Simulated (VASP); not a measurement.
# LuAgO2 (R-3m) in VASP: further runs

LuAgO2 is run at these levels: PBEsol; tasks: single point.

Everything below comes from runs of VASP 6.6.1. Logs are shortened: lines on timing, memory, paths and dates and some standing lists are left out, and cuts for length are marked.

### Step 1. The cell of the first run

The structure is trigonal, space group R-3m (No. 166). Conventional cell: a = 3.368 Å, b = 3.368 Å, c = 18.446 Å, α = 90.00°, β = 90.00°, γ = 120.00°. Within 2.9 Å of Lu (site symmetry -3m) lie 6 O at 2.21 Å. Ag (site symmetry -3m) has 2 O at 2.03 Å within 2.7 Å. Within 2.7 Å of O (site symmetry 3m) lie 1 Ag at 2.03 Å and 3 Lu at 2.21 Å.

### Step 2. Single point, PBEsol

File INCAR:

```
SYSTEM = LuAgO2
PREC = Accurate
ENCUT = 700
EDIFF = 1E-6
ISMEAR = 0
SIGMA = 0.01
LREAL = .FALSE.
LASPH = .TRUE.
NELM = 120
ALGO = Normal
ISIF = 2
LWAVE = .FALSE.
LCHARG = .FALSE.
GGA = PS
NBANDS = 36
GGA_COMPAT = .FALSE.
```

File KPOINTS:

```
regular mesh
0
G
  8 8 8
  0 0 0
```

File POSCAR:

```
LuAgO2
1.0
    1.6839659582      0.9722381993      6.1487299067
   -1.6839659582      0.9722381993      6.1487299067
    0.0000000000     -1.9444763985      6.1487299067
Lu Ag O
1 1 2
Direct
    0.5000000000      0.5000000000      0.5000000000
    0.0000000000      0.0000000000      0.0000000000
    0.8897307015      0.8897307015      0.8897307015
    0.1102692985      0.1102692985      0.1102692985
```

Potentials or basis: VASP PAW PBE potentials, release 64 (Lu, Ag_sv_GW, O).

On the command line:

```console
$ cat potpaw_PBE.64/Lu/POTCAR potpaw_PBE.64/Ag_sv_GW/POTCAR potpaw_PBE.64/O/POTCAR > POTCAR
$ mpirun -np 1 vasp_std > vasp.out
```

OUTCAR:

```text
SYSTEM = LuAgO2
   PREC = Accurate
   ENCUT = 700
   EDIFF = 1E-6
   ISMEAR = 0
   LREAL = .FALSE.
   LASPH = .TRUE.
   NELM = 120
   ISIF = 2
   GGA = PS

 ion  position               nearest neighbor table
   1  0.500  0.500  0.500-   4 2.21   3 2.21   4 2.21   4 2.21   3 2.21   3 2.21
   2  0.000  0.000  0.000-   3 2.03   4 2.03
   3  0.890  0.890  0.890-   2 2.03   1 2.21   1 2.21   1 2.21
   4  0.110  0.110  0.110-   2 2.03   1 2.21   1 2.21   1 2.21

  LATTYP: Found a trigonal (rhomboedric) cell.
 ALAT       =     6.4488656313
 COS(alpha) =     0.8636265099

  Lattice vectors:

 A1 = (   1.6839659582,   0.9722381993,   6.1487299067)
 A2 = (  -1.6839659582,   0.9722381993,   6.1487299067)
 A3 = (   0.0000000000,  -1.9444763985,   6.1487299067)

Analysis of symmetry for initial positions (statically):
=====================================================================
 Subroutine PRICEL returns:
 Original cell was already a primitive cell.

 Routine SETGRP: Setting up the symmetry group for a
 trigonal (rhombohedral) supercell.

 Subroutine GETGRP returns: Found 12 space group operations
 (whereof 12 operations were pure point group operations)
 out of a pool of 12 trial point group operations.

The static configuration has the point symmetry D_3d.

Analysis of symmetry for dynamics (positions and initial velocities):
=====================================================================
 Subroutine PRICEL returns:
 Original cell was already a primitive cell.

 Routine SETGRP: Setting up the symmetry group for a
 trigonal (rhombohedral) supercell.

 Subroutine GETGRP returns: Found 12 space group operations
 (whereof 12 operations were pure point group operations)
 out of a pool of 12 trial point group operations.

The dynamic configuration has the point symmetry D_3d.

 Subroutine INISYM returns: Found 12 space group operations
 (whereof 12 operations are pure point group operations),
 and found     1 'primitive' translations

----------------------------------------------------------------------------------------

                                     Primitive cell

  volume of cell :      60.4008

  direct lattice vectors                    reciprocal lattice vectors
     1.683965958  0.972238199  6.148729907     0.296918116  0.171425754  0.054211738
    -1.683965958  0.972238199  6.148729907    -0.296918116  0.171425754  0.054211738
     0.000000000 -1.944476398  6.148729907     0.000000000 -0.342851509  0.054211738

  length of vectors
     6.448865631  6.448865631  6.448865631     0.347111033  0.347111033  0.347111033

  position of ions in fractional coordinates (direct lattice)
     0.500000000  0.500000000  0.500000000
     0.000000000  0.000000000  0.000000000
     0.889730701  0.889730701  0.889730701
     0.110269299  0.110269299  0.110269299

  ion indices of the primitive-cell ions
   primitive index   ion index
                 1           1
                 2           2
                 3           3
                 4           4

----------------------------------------------------------------------------------------

 KPOINTS: regular mesh

Automatic generation of k-mesh.
 Grid dimensions read from file:
 generate k-points for:    8    8    8

 Generating k-lattice:

  Cartesian coordinates                     Fractional coordinates (reciprocal lattice)
     0.037114765  0.021428219  0.006776467     0.125000000  0.000000000  0.000000000
    -0.037114765  0.021428219  0.006776467     0.000000000  0.125000000  0.000000000
     0.000000000 -0.042856439  0.006776467     0.000000000  0.000000000  0.125000000

  Length of vectors
     0.043388879  0.043388879  0.043388879

  Shift w.r.t. Gamma in fractional coordinates (k-lattice)
     0.000000000  0.000000000  0.000000000

 Subroutine IBZKPT returns following result:
 ===========================================

 Found     65 irreducible k-points:

 Following reciprocal coordinates:
            Coordinates               Weight
  0.000000  0.000000  0.000000      1.000000
  0.125000  0.000000 -0.000000      6.000000
  0.250000  0.000000 -0.000000      6.000000
  0.375000  0.000000 -0.000000      6.000000
  0.500000  0.000000 -0.000000      3.000000
  0.125000  0.125000 -0.000000      6.000000
[... 16 lines left out ...]
  0.250000  0.125000  0.125000      6.000000
  0.375000  0.125000  0.125000      6.000000
 [... further k-points ...]
   k-points           NKPTS =     65   k-points in BZ     NKDIM =     65   number of bands    NBANDS=     36
   number of dos      NEDOS =    301   number of ions     NIONS =      4
   total plane-waves  NPLWV = 175616
   dimension x,y,z NGX =    56 NGY =   56 NGZ =   56
   dimension x,y,z NGXF=   112 NGYF=  112 NGZF=  112
   ions per type =               1   1   2
   NGX,Y,Z   is equivalent  to a cutoff of  14.44, 14.44, 14.44 a.u.
   NGXF,Y,Z  is equivalent  to a cutoff of  28.87, 28.87, 28.87 a.u.
 SYSTEM =  LuAgO2
   PREC   = accura    normal or accurate (medium, high low for compatibility)
   ISTART =      0    job   : 0-new  1-cont  2-samecut
   ICHARG =      2    charge: 1-file 2-atom 10-const
   ISPIN  =      1    spin polarized calculation?
   LNONCOLLINEAR =      F non collinear calculations
   LSORBIT =      F    spin-orbit coupling
   LASPH  =      T    aspherical Exc in radial PAW
   ENCUT  =  700.0 eV  51.45 Ry    7.17 a.u.  13.91 13.91 13.91*2*pi/ulx,y,z
   NELM   =    120;   NELMIN=  2; NELMDL= -5     # of ELM steps
   EDIFF  = 0.1E-05   stopping-criterion for ELM
   LREAL  =      F    real-space projection
   EDIFFG = 0.1E-04   stopping-criterion for IOM
   NSW    =      0    number of steps for IOM
   IBRION =     -1    ionic relax: 0-MD 1-quasi-New 2-CG
   NFREE  =      0    steps in history (QN), initial steepest desc. (CG)
   ISIF   =      2    stress and relaxation
   ISYM   =      2    0-nonsym 1-usesym 2-fastsym
   POTIM  = 0.5000    time-step for ionic-motion
   TEBEG  =    0.0;   TEEND  =   0.0 temperature during run
   PSTRESS=    0.0 pullay stress
   NELECT =      56.0000    total number of electrons
   NUPDOWN=      -1.0000    fix difference up-down
   EMIN   =  10.00;   EMAX   =-10.00  energy-range for DOS
   EFERMI =   0.00;   METHOD = LEGACY
   ISMEAR =     0;   SIGMA  =   0.01  broadening in eV -4-tet -1-fermi 0-gaus
   EFERMI_NEDOS =   21; number of points for ismear=-14 and -15
   IALGO  =     38    algorithm
   IMIX   =      4    mixing-type and parameters
     AMIX     =   0.40;   BMIX     =  1.00
     AMIX_MAG =   1.60;   BMIX_MAG =  1.00
  volume/ion in A,a.u.               =      15.10       101.90
  Fermi-wavevector in a.u.,A,eV,Ry     =   1.596332  3.016631 34.671409  2.548277
  Thomas-Fermi vector in A             =   2.694111
   LORBIT       =      0    0 simple, 1 ext, 2 COOP (PROOUT), +10 PAW based schemes
   GGA     = PS    functional components
   LHFCALC =     F    Hartree Fock is set to
   AEXX    =    0.0000 exact exchange contribution
   IVDW    =     0    specifies the selected vdW correction
   LEPSILON=     F    determine dielectric tensor
   LRPA    =     F    only Hartree local field effects (RPA)
 non-spin polarized calculation
 Gauss-broadening in eV      SIGMA  =   0.01
  energy-cutoff  :      700.00
  volume of cell :       60.40
 maximum number of plane-waves:      2582
   NGX = 27   NGY = 27   NGZ = 27

 number of electron      56.0000004 magnetization

 Free energy of the ion-electron system (eV)
  ---------------------------------------------------
  ext. energy  EPLUGINS =         0.00000000
  ---------------------------------------------------
  free energy    TOTEN  =       -25.68238857 eV

  energy without entropy =      -25.68238857  energy(sigma->0) =      -25.68238857

 E-fermi :   2.4722     XC(G=0): -11.3393

 val. band max:        2.3064249881   @ k =   0.5000   0.0000  -0.0000
 cond. band min:       4.4769289203   @ k =   0.0000   0.0000   0.0000
 fundamental gap:      2.1705039322
 Fermi energy:         2.4721654738

 k-point     1 :       0.0000    0.0000    0.0000
  band No.  band energies     occupation
      1     -88.0129      2.00000
      2     -51.6133      2.00000
      3     -51.4681      2.00000
      4     -51.4681      2.00000
      5     -51.4369      2.00000
      6     -22.5661      2.00000
[... 28 lines left out ...]
     35      12.8480      0.00000
     36      12.8480      0.00000

 k-point     2 :       0.1250    0.0000   -0.0000
  band No.  band energies     occupation
      1     -88.0128      2.00000
      2     -51.6130      2.00000
      3     -51.4707      2.00000
      4     -51.4688      2.00000
      5     -51.4316      2.00000
      6     -22.5291      2.00000
[... 28 lines left out ...]
     35      12.8846      0.00000
     36      12.9792      0.00000

 k-point     3 :       0.2500    0.0000   -0.0000
  band No.  band energies     occupation
      1     -88.0124      2.00000
      2     -51.6124      2.00000
      3     -51.4770      2.00000
      4     -51.4705      2.00000
      5     -51.4189      2.00000
      6     -22.5211      2.00000
[... 28 lines left out ...]
     35      13.0275      0.00000
     36      13.1302      0.00000

 k-point     4 :       0.3750    0.0000   -0.0000
  band No.  band energies     occupation
      1     -88.0121      2.00000
      2     -51.6118      2.00000
      3     -51.4832      2.00000
      4     -51.4721      2.00000
      5     -51.4062      2.00000
      6     -22.8235      2.00000
[... 28 lines left out ...]
     35      13.2045      0.00000
     36      13.4934      0.00000

 k-point     5 :       0.5000    0.0000   -0.0000
  band No.  band energies     occupation
      1     -88.0120      2.00000
      2     -51.6115      2.00000
      3     -51.4858      2.00000
      4     -51.4728      2.00000
      5     -51.4009      2.00000
      6     -22.9449      2.00000
[... 655 lines left out ...]
 k-point    22 :       0.1250    0.1250    0.1250
  band No.  band energies     occupation
      1     -88.0129      2.00000
      2     -51.6133      2.00000
      3     -51.4681      2.00000
      4     -51.4681      2.00000
      5     -51.4368      2.00000
      6     -22.5669      2.00000
[... 28 lines left out ...]
     35      12.8132      0.00000
     36      12.8132      0.00000

 k-point    23 :       0.2500    0.1250    0.1250
  band No.  band energies     occupation
      1     -88.0128      2.00000
      2     -51.6131      2.00000
      3     -51.4707      2.00000
      4     -51.4688      2.00000
      5     -51.4315      2.00000
      6     -22.5302      2.00000
[... 28 lines left out ...]
     35      12.8257      0.00000
     36      12.9655      0.00000

 k-point    24 :       0.3750    0.1250    0.1250
  band No.  band energies     occupation
      1     -88.0124      2.00000
      2     -51.6125      2.00000
      3     -51.4770      2.00000
      4     -51.4705      2.00000
      5     -51.4188      2.00000
      6     -22.5216      2.00000
[... 28 lines left out ...]
     35      12.9386      0.00000
     36      13.0676      0.00000

 [... further k-points ...]
[... 5 lines left out ...]
  --------------------------------------------------------------------------------------
  -------------------------------------------------------------------------------------
  Total        1.0009958      1.0009958      0.9057514     -0.0000000      0.0000000      0.0000000
  in kB       26.5521794     26.5521794     24.0257489     -0.0000000      0.0000000      0.0000000
  external PRESSURE =      25.7100359 kB  Pullay stress =       0.0000000 kB

 VOLUME and BASIS-vectors are now :
 -----------------------------------------------------------------------------
  energy-cutoff  :      700.00
  volume of cell :       60.40
      direct lattice vectors                 reciprocal lattice vectors
     1.683965958  0.972238199  6.148729907     0.296918116  0.171425754  0.054211738
    -1.683965958  0.972238199  6.148729907    -0.296918116  0.171425754  0.054211738
     0.000000000 -1.944476398  6.148729907     0.000000000 -0.342851509  0.054211738

 POSITION                                       TOTAL-FORCE (eV/Angst)
 -----------------------------------------------------------------------------------
      0.00000      0.00000      9.22309         0.000000      0.000000     -0.000000
      0.00000      0.00000      0.00000        -0.000000      0.000000      0.000000
      0.00000      0.00000     16.41214         0.000000      0.000000      0.072022
      0.00000      0.00000      2.03405         0.000000     -0.000000     -0.072022
 -----------------------------------------------------------------------------------
    total drift:                               -0.000000      0.000000      0.000000

  FREE ENERGIE OF THE ION-ELECTRON SYSTEM (eV)
  ---------------------------------------------------
  free  energy   TOTEN  =       -25.6823885692 eV

  energy  without entropy=      -25.6823885692  energy(sigma->0) =      -25.68238857
```

It took 13 min on 1 thread of Intel Xeon Platinum 8259CL at 2.50GHz (Skylake/Cascade Lake), shared host; peak memory 0.63 GiB.

What came out:

- Free energy: -25.6824 eV
- Pressure: 2.6 GPa
- Largest force: 0.072 eV/Å
- Band gap on the k mesh: 2.17 eV (least direct gap 2.92 eV)

Forces in eV/Å, atoms in the order of the input:
```
Lu   0.000  0.000  0.000
Ag   0.000  0.000  0.000
O    0.000  0.000  0.072
O    0.000  0.000 -0.072
```

Levels at points of the mesh, in eV from the valence-band top:
| k point | band 26 | band 27 | band 28 | band 29 | band 30 | band 31 |
| --- | --- | --- | --- | --- | --- | --- |
| (0.00, 0.00, 0.00) | -1.36 | -0.82 | -0.82 | 2.17 | 6.03 | 6.03 |
| (0.50, 0.00, 0.00) | -0.88 | -0.65 | 0.00 | 2.92 | 4.87 | 5.99 |
| (0.50, 0.50, 0.00) | -1.47 | -1.34 | -0.33 | 3.47 | 4.87 | 5.91 |
| (0.50, 0.50, 0.50) | -1.86 | -0.21 | -0.21 | 3.82 | 3.91 | 5.97 |

Caveat: the PAW data sets were made with another functional, which shifts forces and pressure a little; spin-orbit coupling is left out, which moves the levels of the heavy elements.

### Step 3. Single point, PBEsol

This run uses another cell than the first one, of 14.56 Å³/atom.

File INCAR:

```
  ALGO = Normal
  EDIFF = 1E-6
  ENCUT = 700
  GGA = PS
  GGA_COMPAT = F
  ISIF = 2
  ISMEAR = 0
  LASPH = T
  LCHARG = F
  LREAL = F
  LWAVE = F
  NBANDS = 36
  NELM = 120
  PREC = Accurate
  SIGMA = 0.01
```

File KPOINTS:

```
k-points
0
Gamma
  8 8 8
```

File POSCAR:

```
LuAgO2
1.0
    1.6572819254      0.9568321657      6.1198250312
   -1.6572819254      0.9568321657      6.1198250312
    0.0000000000     -1.9136643315      6.1198250312
Lu Ag O
1 1 2
Direct
    0.5000000000      0.5000000000      0.5000000000
    0.0000000000      0.0000000000      0.0000000000
    0.8902989942      0.8902989942      0.8902989942
    0.1097010058      0.1097010058      0.1097010058
```

Potentials or basis: VASP PAW PBE potentials, release 64 (Lu, Ag_sv_GW, O).

On the command line:

```console
$ cat potpaw_PBE.64/Lu/POTCAR potpaw_PBE.64/Ag_sv_GW/POTCAR potpaw_PBE.64/O/POTCAR > POTCAR
$ mpirun -np 1 vasp_std > vasp.out
```

It took 22 min on 1 thread of AMD EPYC 7R43 (Zen 3), shared host; peak memory 0.57 GiB.

Results (log left out):

- Free energy: -25.6123 eV
- Pressure: 7.7 GPa
- Largest force: 0.082 eV/Å
- Band gap on the k mesh: 2.22 eV (least direct gap 2.84 eV)

Forces in eV/Å, atoms in the order of the input:
```
Lu   0.000  0.000  0.000
Ag   0.000  0.000  0.000
O    0.000  0.000  0.082
O    0.000  0.000 -0.082
```

Stress tensor (GPa, compression positive):
```
7.76 0.00 0.00
0.00 7.76 0.00
0.00 0.00 7.48
```

Levels at points of the mesh, in eV from the valence-band top:
```csv
k point,band 26,band 27,band 28,band 29,band 30,band 31
"(0.00, 0.00, 0.00)",-1.35,-0.84,-0.84,2.22,6.04,6.04
"(0.50, 0.00, 0.00)",-0.92,-0.66,0.00,2.84,4.81,6.16
"(0.50, 0.50, 0.00)",-1.49,-1.34,-0.37,3.41,4.78,6.08
"(0.50, 0.50, 0.50)",-1.82,-0.23,-0.23,3.89,3.99,5.97
```

Caveat: the cell stands under pressure; the PAW data sets were made with another functional, which shifts forces and pressure a little; spin-orbit coupling is left out, which moves the levels of the heavy elements.
